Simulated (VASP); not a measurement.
Here is a VASP 6.6.1 calculation.

The input INCAR:

```
ALGO = Normal ; EDIFF = 1E-6
ENCUT = 520 ; GGA = PE
ISIF = 2 ; ISMEAR = 0
ISPIN = 2 ; LASPH = T
LCHARG = F ; LMAXMIX = 4
LORBIT = 11 ; LREAL = F
LWAVE = F ; MAGMOM = 4 0
NBANDS = 23 ; NELM = 150
PREC = Accurate ; SIGMA = 0.1
```

File KPOINTS:

```
k-points
0
Gamma
  4 4 4
```

POSCAR

```
MnAu
1.0
    3.2077580700      0.0000000000      0.0000000000
    0.0000000000      3.2077580700      0.0000000000
    0.0000000000      0.0000000000      3.2077580700
Mn Au
1 1
Direct
    0.5000000000      0.5000000000      0.5000000000
    0.0000000000      0.0000000000      0.0000000000
```

Potentials or basis: VASP PAW PBE potentials, release 64 (Mn_pv, Au).

The run is started by

```console
$ cat potpaw_PBE.64/Mn_pv/POTCAR potpaw_PBE.64/Au/POTCAR > POTCAR
$ mpirun -np 1 vasp_std > vasp.out
```

Question: What does it give for the site moments?

Answer: Mn +4.03; Au +0.13 μB.

Question: Predict the net moment.

Answer: 4.34 μB per cell.

Question: What does it give for the pressure?

Answer: 1.2 GPa.

Caveat: the k mesh is coarse (spacing up to 0.49 Å⁻¹), so the values aren't converged. The run has no spin-orbit coupling, so splittings on Au are missing.

The PBE single point behind this (2 atoms in its input) took 10 s on one MPI rank of Intel Xeon Platinum 8559C (Emerald Rapids). The host was shared with other jobs.
